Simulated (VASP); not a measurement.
# CrN (I-4m2) in VASP: a series of runs

One crystal, CrN, is run at these levels: LDA+U; tasks: single point.

All numbers are computed with VASP 6.6.1; they aren't measurements. Logs are shortened: lines on timing, memory, paths and dates and some standing lists are left out, and cuts for length are marked.

**1. The crystal as given**

The structure is tetragonal, space group I-4m2 (No. 119). Conventional cell: a = 2.987 Å, b = 2.987 Å, c = 4.400 Å, α = 90.00°, β = 90.00°, γ = 90.00°. Cr (site symmetry -4m2) is surrounded by 4 N at 1.85 Å. Around N (site symmetry -4m2) lie 4 Cr at 1.85 Å.

The cell comes from a database or a generator and needn't be the stable form of this composition.

**2. Single point, LDA+U, collinear spin, twin_end start**

File INCAR:

```
ALGO = Normal ; EDIFF = 1E-7
ENCUT = 520 ; ISIF = 2
ISMEAR = -1 ; ISPIN = 2
LASPH = T ; LCHARG = F
LDAU = T ; LDAUJ = 0 0
LDAUL = 2 -1 ; LDAUPRINT = 1
LDAUTYPE = 2 ; LDAUU = 2.1 0
LMAXMIX = 4 ; LORBIT = 11
LREAL = F ; LWAVE = F
MAGMOM = 1.9 -0.13 ; NBANDS = 20
NELM = 150 ; PREC = Accurate
SIGMA = 0.02
```

File KPOINTS:

```
k-points
0
Gamma
  12 12 12
```

File POSCAR:

```
CrN
1.0
    0.0000000000      2.1998582200      2.1118638900
    2.1118638900      0.0000000000      2.1118638900
    2.1118638900      2.1998582200      0.0000000000
Cr N
1 1
Direct
    0.2500000000      0.2500000000      0.2500000000
    0.0000000000      0.0000000000      0.0000000000
```

Potentials or basis: VASP PAW LDA potentials, release 64 (Cr_pv, N).

Started as:

```bash
> cat potpaw_LDA.64/Cr_pv/POTCAR potpaw_LDA.64/N/POTCAR > POTCAR
> mpirun -np 1 vasp_std > vasp.out
```

OUTCAR:

```text
EDIFF = 1E-7
   ENCUT = 520
   ISIF = 2
   ISMEAR = -1
   ISPIN = 2
   LASPH = T
   LORBIT = 11
   LREAL = F
   NELM = 150
   PREC = Accurate

 ion  position               nearest neighbor table
   1  0.250  0.250  0.250-   2 1.85   2 1.85   2 1.85   2 1.85
   2  0.000  0.000  0.000-   1 1.85   1 1.85   1 1.85   1 1.85

  LATTYP: Found a body centered tetragonal cell.
 ALAT       =     2.9866265551
 C/A-ratio  =     1.4731391283

  Lattice vectors:

 A1 = (   0.0000000000,  -2.1998582200,   2.1118638900)
 A2 = (   0.0000000000,  -2.1998582200,  -2.1118638900)
 A3 = (   2.1118638900,   2.1998582200,   0.0000000000)

Analysis of symmetry for initial positions (statically):
=====================================================================
 Subroutine PRICEL returns:
 Original cell was already a primitive cell.

 Routine SETGRP: Setting up the symmetry group for a
 body centered tetragonal supercell.

 Subroutine GETGRP returns: Found  8 space group operations
 (whereof  8 operations were pure point group operations)
 out of a pool of 16 trial point group operations.

The static configuration has the point symmetry D_2d.

Analysis of symmetry for dynamics (positions and initial velocities):
=====================================================================
 Subroutine PRICEL returns:
 Original cell was already a primitive cell.

 Routine SETGRP: Setting up the symmetry group for a
 body centered tetragonal supercell.

 Subroutine GETGRP returns: Found  8 space group operations
 (whereof  8 operations were pure point group operations)
 out of a pool of 16 trial point group operations.

The dynamic configuration has the point symmetry D_2d.

Analysis of structural, dynamic, and magnetic symmetry:
=====================================================================
 Subroutine PRICEL returns:
 Original cell was already a primitive cell.

 Routine SETGRP: Setting up the symmetry group for a
 body centered tetragonal supercell.

 Subroutine GETGRP returns: Found  8 space group operations
 (whereof  8 operations were pure point group operations)
 out of a pool of 16 trial point group operations.

The overall configuration has the point symmetry D_2d.

 Subroutine INISYM returns: Found  8 space group operations
 (whereof  8 operations are pure point group operations),
 and found     1 'primitive' translations

----------------------------------------------------------------------------------------

                                     Primitive cell

  volume of cell :      19.6226

  direct lattice vectors                    reciprocal lattice vectors
     0.000000000  2.199858220  2.111863890    -0.236757682  0.227287375  0.236757682
     2.111863890  0.000000000  2.111863890     0.236757682 -0.227287375  0.236757682
     2.111863890  2.199858220  0.000000000     0.236757682  0.227287375 -0.236757682

  length of vectors
     3.049482789  2.986626555  3.049482789     0.404682531  0.404682531  0.404682531

  position of ions in fractional coordinates (direct lattice)
     0.250000000  0.250000000  0.250000000
     0.000000000  0.000000000  0.000000000

  ion indices of the primitive-cell ions
   primitive index   ion index
                 1           1
                 2           2

----------------------------------------------------------------------------------------

 KPOINTS: k-points

Automatic generation of k-mesh.
 Grid dimensions read from file:
 generate k-points for:   12   12   12

 Generating k-lattice:

  Cartesian coordinates                     Fractional coordinates (reciprocal lattice)
    -0.019729807  0.018940615  0.019729807     0.083333333  0.000000000  0.000000000
     0.019729807 -0.018940615  0.019729807     0.000000000  0.083333333  0.000000000
     0.019729807  0.018940615 -0.019729807     0.000000000  0.000000000  0.083333333

  Length of vectors
     0.033723544  0.033723544  0.033723544

  Shift w.r.t. Gamma in fractional coordinates (k-lattice)
     0.000000000  0.000000000  0.000000000

 Subroutine IBZKPT returns following result:
 ===========================================

 Found    163 irreducible k-points:

 Following reciprocal coordinates:
            Coordinates               Weight
  0.000000  0.000000  0.000000      1.000000
  0.083333  0.000000 -0.000000      8.000000
  0.166667  0.000000 -0.000000      8.000000
  0.250000  0.000000 -0.000000      8.000000
  0.333333  0.000000  0.000000      8.000000
  0.416667  0.000000 -0.000000      8.000000
[... 16 lines left out ...]
  0.500000  0.166667  0.000000     16.000000
 -0.416667  0.166667  0.000000     16.000000
 [... further k-points ...]
   k-points           NKPTS =    163   k-points in BZ     NKDIM =    163   number of bands    NBANDS=     20
   number of dos      NEDOS =    301   number of ions     NIONS =      2
   total plane-waves  NPLWV =  13824
   dimension x,y,z NGX =    24 NGY =   24 NGZ =   24
   dimension x,y,z NGXF=    48 NGYF=   48 NGZF=   48
   ions per type =               1   1
   NGX,Y,Z   is equivalent  to a cutoff of  13.08, 13.36, 13.08 a.u.
   NGXF,Y,Z  is equivalent  to a cutoff of  26.17, 26.72, 26.17 a.u.
 SYSTEM =  unknown system
   PREC   = accura    normal or accurate (medium, high low for compatibility)
   ISTART =      0    job   : 0-new  1-cont  2-samecut
   ICHARG =      2    charge: 1-file 2-atom 10-const
   ISPIN  =      2    spin polarized calculation?
   LNONCOLLINEAR =      F non collinear calculations
   LSORBIT =      F    spin-orbit coupling
   LASPH  =      T    aspherical Exc in radial PAW
   ENCUT  =  520.0 eV  38.22 Ry    6.18 a.u.   5.67  5.55  5.67*2*pi/ulx,y,z
   NELM   =    150;   NELMIN=  2; NELMDL= -5     # of ELM steps
   EDIFF  = 0.1E-06   stopping-criterion for ELM
   LREAL  =      F    real-space projection
   EDIFFG = 0.1E-05   stopping-criterion for IOM
   NSW    =      0    number of steps for IOM
   IBRION =     -1    ionic relax: 0-MD 1-quasi-New 2-CG
   NFREE  =      0    steps in history (QN), initial steepest desc. (CG)
   ISIF   =      2    stress and relaxation
   ISYM   =      2    0-nonsym 1-usesym 2-fastsym
   POTIM  = 0.5000    time-step for ionic-motion
   TEBEG  =    0.0;   TEEND  =   0.0 temperature during run
   PSTRESS=    0.0 pullay stress
   NELECT =      17.0000    total number of electrons
   NUPDOWN=      -1.0000    fix difference up-down
   EMIN   =  10.00;   EMAX   =-10.00  energy-range for DOS
   EFERMI =   0.00;   METHOD = LEGACY
   ISMEAR =    -1;   SIGMA  =   0.02  broadening in eV -4-tet -1-fermi 0-gaus
   EFERMI_NEDOS =   21; number of points for ismear=-14 and -15
   IALGO  =     38    algorithm
   IMIX   =      4    mixing-type and parameters
     AMIX     =   0.40;   BMIX     =  1.00
     AMIX_MAG =   1.60;   BMIX_MAG =  1.00
  volume/ion in A,a.u.               =       9.81        66.21
  Fermi-wavevector in a.u.,A,eV,Ry     =   1.560650  2.949202 33.138753  2.435630
  Thomas-Fermi vector in A             =   2.663831
   LORBIT       =     11    0 simple, 1 ext, 2 COOP (PROOUT), +10 PAW based schemes
 LDA+U is selected, type is set to LDAUTYPE =  2
   angular momentum for each species LDAUL =     2   -1
   U (eV)           for each species LDAUU =   2.1  0.0
   J (eV)           for each species LDAUJ =   0.0  0.0
   GGA     = CA    functional components
   LHFCALC =     F    Hartree Fock is set to
   AEXX    =    0.0000 exact exchange contribution
   IVDW    =     0    specifies the selected vdW correction
   LEPSILON=     F    determine dielectric tensor
   LRPA    =     F    only Hartree local field effects (RPA)
 spin polarized calculation
  energy-cutoff  :      520.00
  volume of cell :       19.62
 maximum number of plane-waves:       544
   NGX = 11   NGY = 11   NGZ = 11

atom =   1  type =  1  l = 2

 onsite density matrix

spin component  1

  0.5223 -0.0000 -0.0000  0.0000 -0.0000
 -0.0000  0.5223  0.0000 -0.0000  0.0000
 -0.0000  0.0000  0.8363  0.0000 -0.0036
  0.0000 -0.0000  0.0000  0.5214 -0.0000
 -0.0000  0.0000 -0.0036 -0.0000  0.8321

spin component  2

  0.3282  0.0000 -0.0000  0.0000  0.0000
  0.0000  0.3282 -0.0000 -0.0000 -0.0000
 -0.0000 -0.0000  0.1068  0.0000  0.0045
  0.0000 -0.0000  0.0000  0.3280  0.0000
  0.0000 -0.0000  0.0045  0.0000  0.1119

 occupancies and eigenvectors

  o =  0.1042  v =  0.0000  0.0000  0.0000  0.0000  0.0000  0.0000 -0.0000  0.8660 -0.0000 -0.5000      0.0000  0.0000  0.0000  0.0000  0.0000  0.0000  0.0000  0.0000  0.0000  0.0000
  o =  0.1145  v =  0.0000  0.0000  0.0000  0.0000  0.0000  0.0000 -0.0000 -0.5000 -0.0000 -0.8660      0.0000  0.0000  0.0000  0.0000  0.0000  0.0000  0.0000  0.0000  0.0000  0.0000
  o =  0.3280  v =  0.0000  0.0000  0.0000  0.0000  0.0000  0.0000 -0.0000 -0.0000  1.0000  0.0000      0.0000  0.0000  0.0000  0.0000  0.0000  0.0000  0.0000  0.0000  0.0000  0.0000
  o =  0.3282  v =  0.0000  0.0000  0.0000  0.0000  0.0000  1.0000  0.0000  0.0000  0.0000  0.0000      0.0000  0.0000  0.0000  0.0000  0.0000  0.0000  0.0000  0.0000  0.0000  0.0000
  o =  0.3282  v =  0.0000  0.0000  0.0000  0.0000  0.0000  0.0000 -1.0000 -0.0000  0.0000  0.0000      0.0000  0.0000  0.0000  0.0000  0.0000  0.0000  0.0000  0.0000  0.0000  0.0000
  o =  0.5214  v =  0.0000 -0.0000  0.0000 -1.0000  0.0000  0.0000  0.0000  0.0000  0.0000  0.0000      0.0000  0.0000  0.0000  0.0000  0.0000  0.0000  0.0000  0.0000  0.0000  0.0000
  o =  0.5223  v =  1.0000  0.0000  0.0000  0.0000  0.0000  0.0000  0.0000  0.0000  0.0000  0.0000      0.0000  0.0000  0.0000  0.0000  0.0000  0.0000  0.0000  0.0000  0.0000  0.0000
  o =  0.5223  v =  0.0000 -1.0000  0.0000  0.0000 -0.0000  0.0000  0.0000  0.0000  0.0000  0.0000      0.0000  0.0000  0.0000  0.0000  0.0000  0.0000  0.0000  0.0000  0.0000  0.0000
  o =  0.8300  v =  0.0000  0.0000  0.5000  0.0000  0.8660  0.0000  0.0000  0.0000  0.0000  0.0000      0.0000  0.0000  0.0000  0.0000  0.0000  0.0000  0.0000  0.0000  0.0000  0.0000
  o =  0.8384  v =  0.0000  0.0000 -0.8660 -0.0000  0.5000  0.0000  0.0000  0.0000  0.0000  0.0000      0.0000  0.0000  0.0000  0.0000  0.0000  0.0000  0.0000  0.0000  0.0000  0.0000

 number of electron      16.9999998 magnetization       1.9933199

 Free energy of the ion-electron system (eV)
  ---------------------------------------------------
  ext. energy  EPLUGINS =         0.00000000
  ---------------------------------------------------
  free energy    TOTEN  =       -18.67721679 eV

  energy without entropy =      -18.67605134  energy(sigma->0) =      -18.67663407

 E-fermi :   8.9506     XC(G=0): -12.9518

 val. band max:        8.9418611928   @ k =   0.2500   0.2500   0.0000
 cond. band min:       8.9535478885   @ k =   0.2500  -0.3333   0.0833
 fundamental gap:      0.0116866957
 Fermi energy:         8.9505911831

 spin component 1

 k-point     1 :       0.0000    0.0000    0.0000
  band No.  band energies     occupation
      1     -35.0795      1.00000
      2     -35.0682      1.00000
      3     -35.0682      1.00000
      4      -7.8974      1.00000
      5       2.6967      1.00000
      6       2.8076      1.00000
[... 12 lines left out ...]
     19      30.4107      0.00000
     20      31.4412      0.00000
[... 507 lines left out ...]
 k-point    24 :      -0.4167    0.1667    0.0000
  band No.  band energies     occupation
      1     -35.2756      1.00000
      2     -35.1409      1.00000
      3     -35.1161      1.00000
      4      -6.2193      1.00000
      5       2.1964      1.00000
      6       3.1299      1.00000
[... 12 lines left out ...]
     19      33.0044      0.00000
     20      33.8212      0.00000

 [... further k-points ...]

 spin component 2

 k-point     1 :       0.0000    0.0000    0.0000
  band No.  band energies     occupation
      1     -33.1665      1.00000
      2     -33.1402      1.00000
      3     -33.1402      1.00000
      4      -7.8294      1.00000
      5       3.4212      1.00000
      6       3.5164      1.00000
[... 12 lines left out ...]
     19      31.1489      0.00000
     20      32.0804      0.00000
[... 507 lines left out ...]
 k-point    24 :      -0.4167    0.1667    0.0000
  band No.  band energies     occupation
      1     -33.3789      1.00000
      2     -33.2264      1.00000
      3     -33.1979      1.00000
      4      -6.1215      1.00000
      5       2.5957      1.00000
      6       3.8423      1.00000
[... 12 lines left out ...]
     19      33.9627      0.00000
     20      34.7880      0.00000

 [... further k-points ...]
[... 5 lines left out ...]
  --------------------------------------------------------------------------------------
  -------------------------------------------------------------------------------------
  Total        1.4879526      0.9493657      1.4879526      0.0000000      0.0000000      0.0000000
  in kB      121.4907304     77.5153298    121.4907304      0.0000000      0.0000000      0.0000000
  external PRESSURE =     106.8322635 kB  Pullay stress =       0.0000000 kB

 VOLUME and BASIS-vectors are now :
 -----------------------------------------------------------------------------
  energy-cutoff  :      520.00
  volume of cell :       19.62
      direct lattice vectors                 reciprocal lattice vectors
     0.000000000  2.199858220  2.111863890    -0.236757682  0.227287375  0.236757682
     2.111863890  0.000000000  2.111863890     0.236757682 -0.227287375  0.236757682
     2.111863890  2.199858220  0.000000000     0.236757682  0.227287375 -0.236757682

 POSITION                                       TOTAL-FORCE (eV/Angst)
 -----------------------------------------------------------------------------------
      1.05593      1.09993      1.05593         0.000000      0.000000      0.000000
      0.00000      0.00000      0.00000        -0.000000      0.000000     -0.000000
 -----------------------------------------------------------------------------------
    total drift:                                0.000000     -0.000000      0.000001

  FREE ENERGIE OF THE ION-ELECTRON SYSTEM (eV)
  ---------------------------------------------------
  free  energy   TOTEN  =       -18.6772167913 eV

  energy  without entropy=      -18.6760513448  energy(sigma->0) =      -18.67663407

 total charge

# of ion       s       p       d       tot
------------------------------------------
    1        0.387   6.451   4.393  11.230
    2        1.257   2.514   0.000   3.771
--------------------------------------------------
tot          1.644   8.965   4.393  15.001

 magnetization (x)

# of ion       s       p       d       tot
------------------------------------------
    1        0.026   0.005   2.027   2.058
    2       -0.011  -0.101   0.000  -0.112
--------------------------------------------------
tot          0.015  -0.097   2.027   1.945
```

It took 2.3 min on 1 thread of AMD EPYC 7R43 (Zen 3), shared host; peak memory 0.17 GiB.

What came out:

| Property | Result |
| --- | --- |
| Free energy | -18.6772 eV |
| Pressure | 10.7 GPa |
| Band gap on the k mesh | none (metal or under the smearing width) |
| Net moment | 1.99 μB per cell |
| Site moments | Cr +2.06; N -0.11 μB |
| Valence electrons inside the program's atomic spheres | Cr 11.23; N 3.77 |

Eigenvalues of the final occupation matrices:
```
    site  spin  trace               eigenvalues
site 1 d     1   3.23  0.52 0.52 0.52 0.83 0.84
site 1 d     2   1.20  0.10 0.11 0.33 0.33 0.33
```

Caveat: a cell with one magnetic atom can't hold antiferromagnetic order, which such compounds often take. The state reached can hang on the start; a lower one may exist.

[end of part 1 of 2]
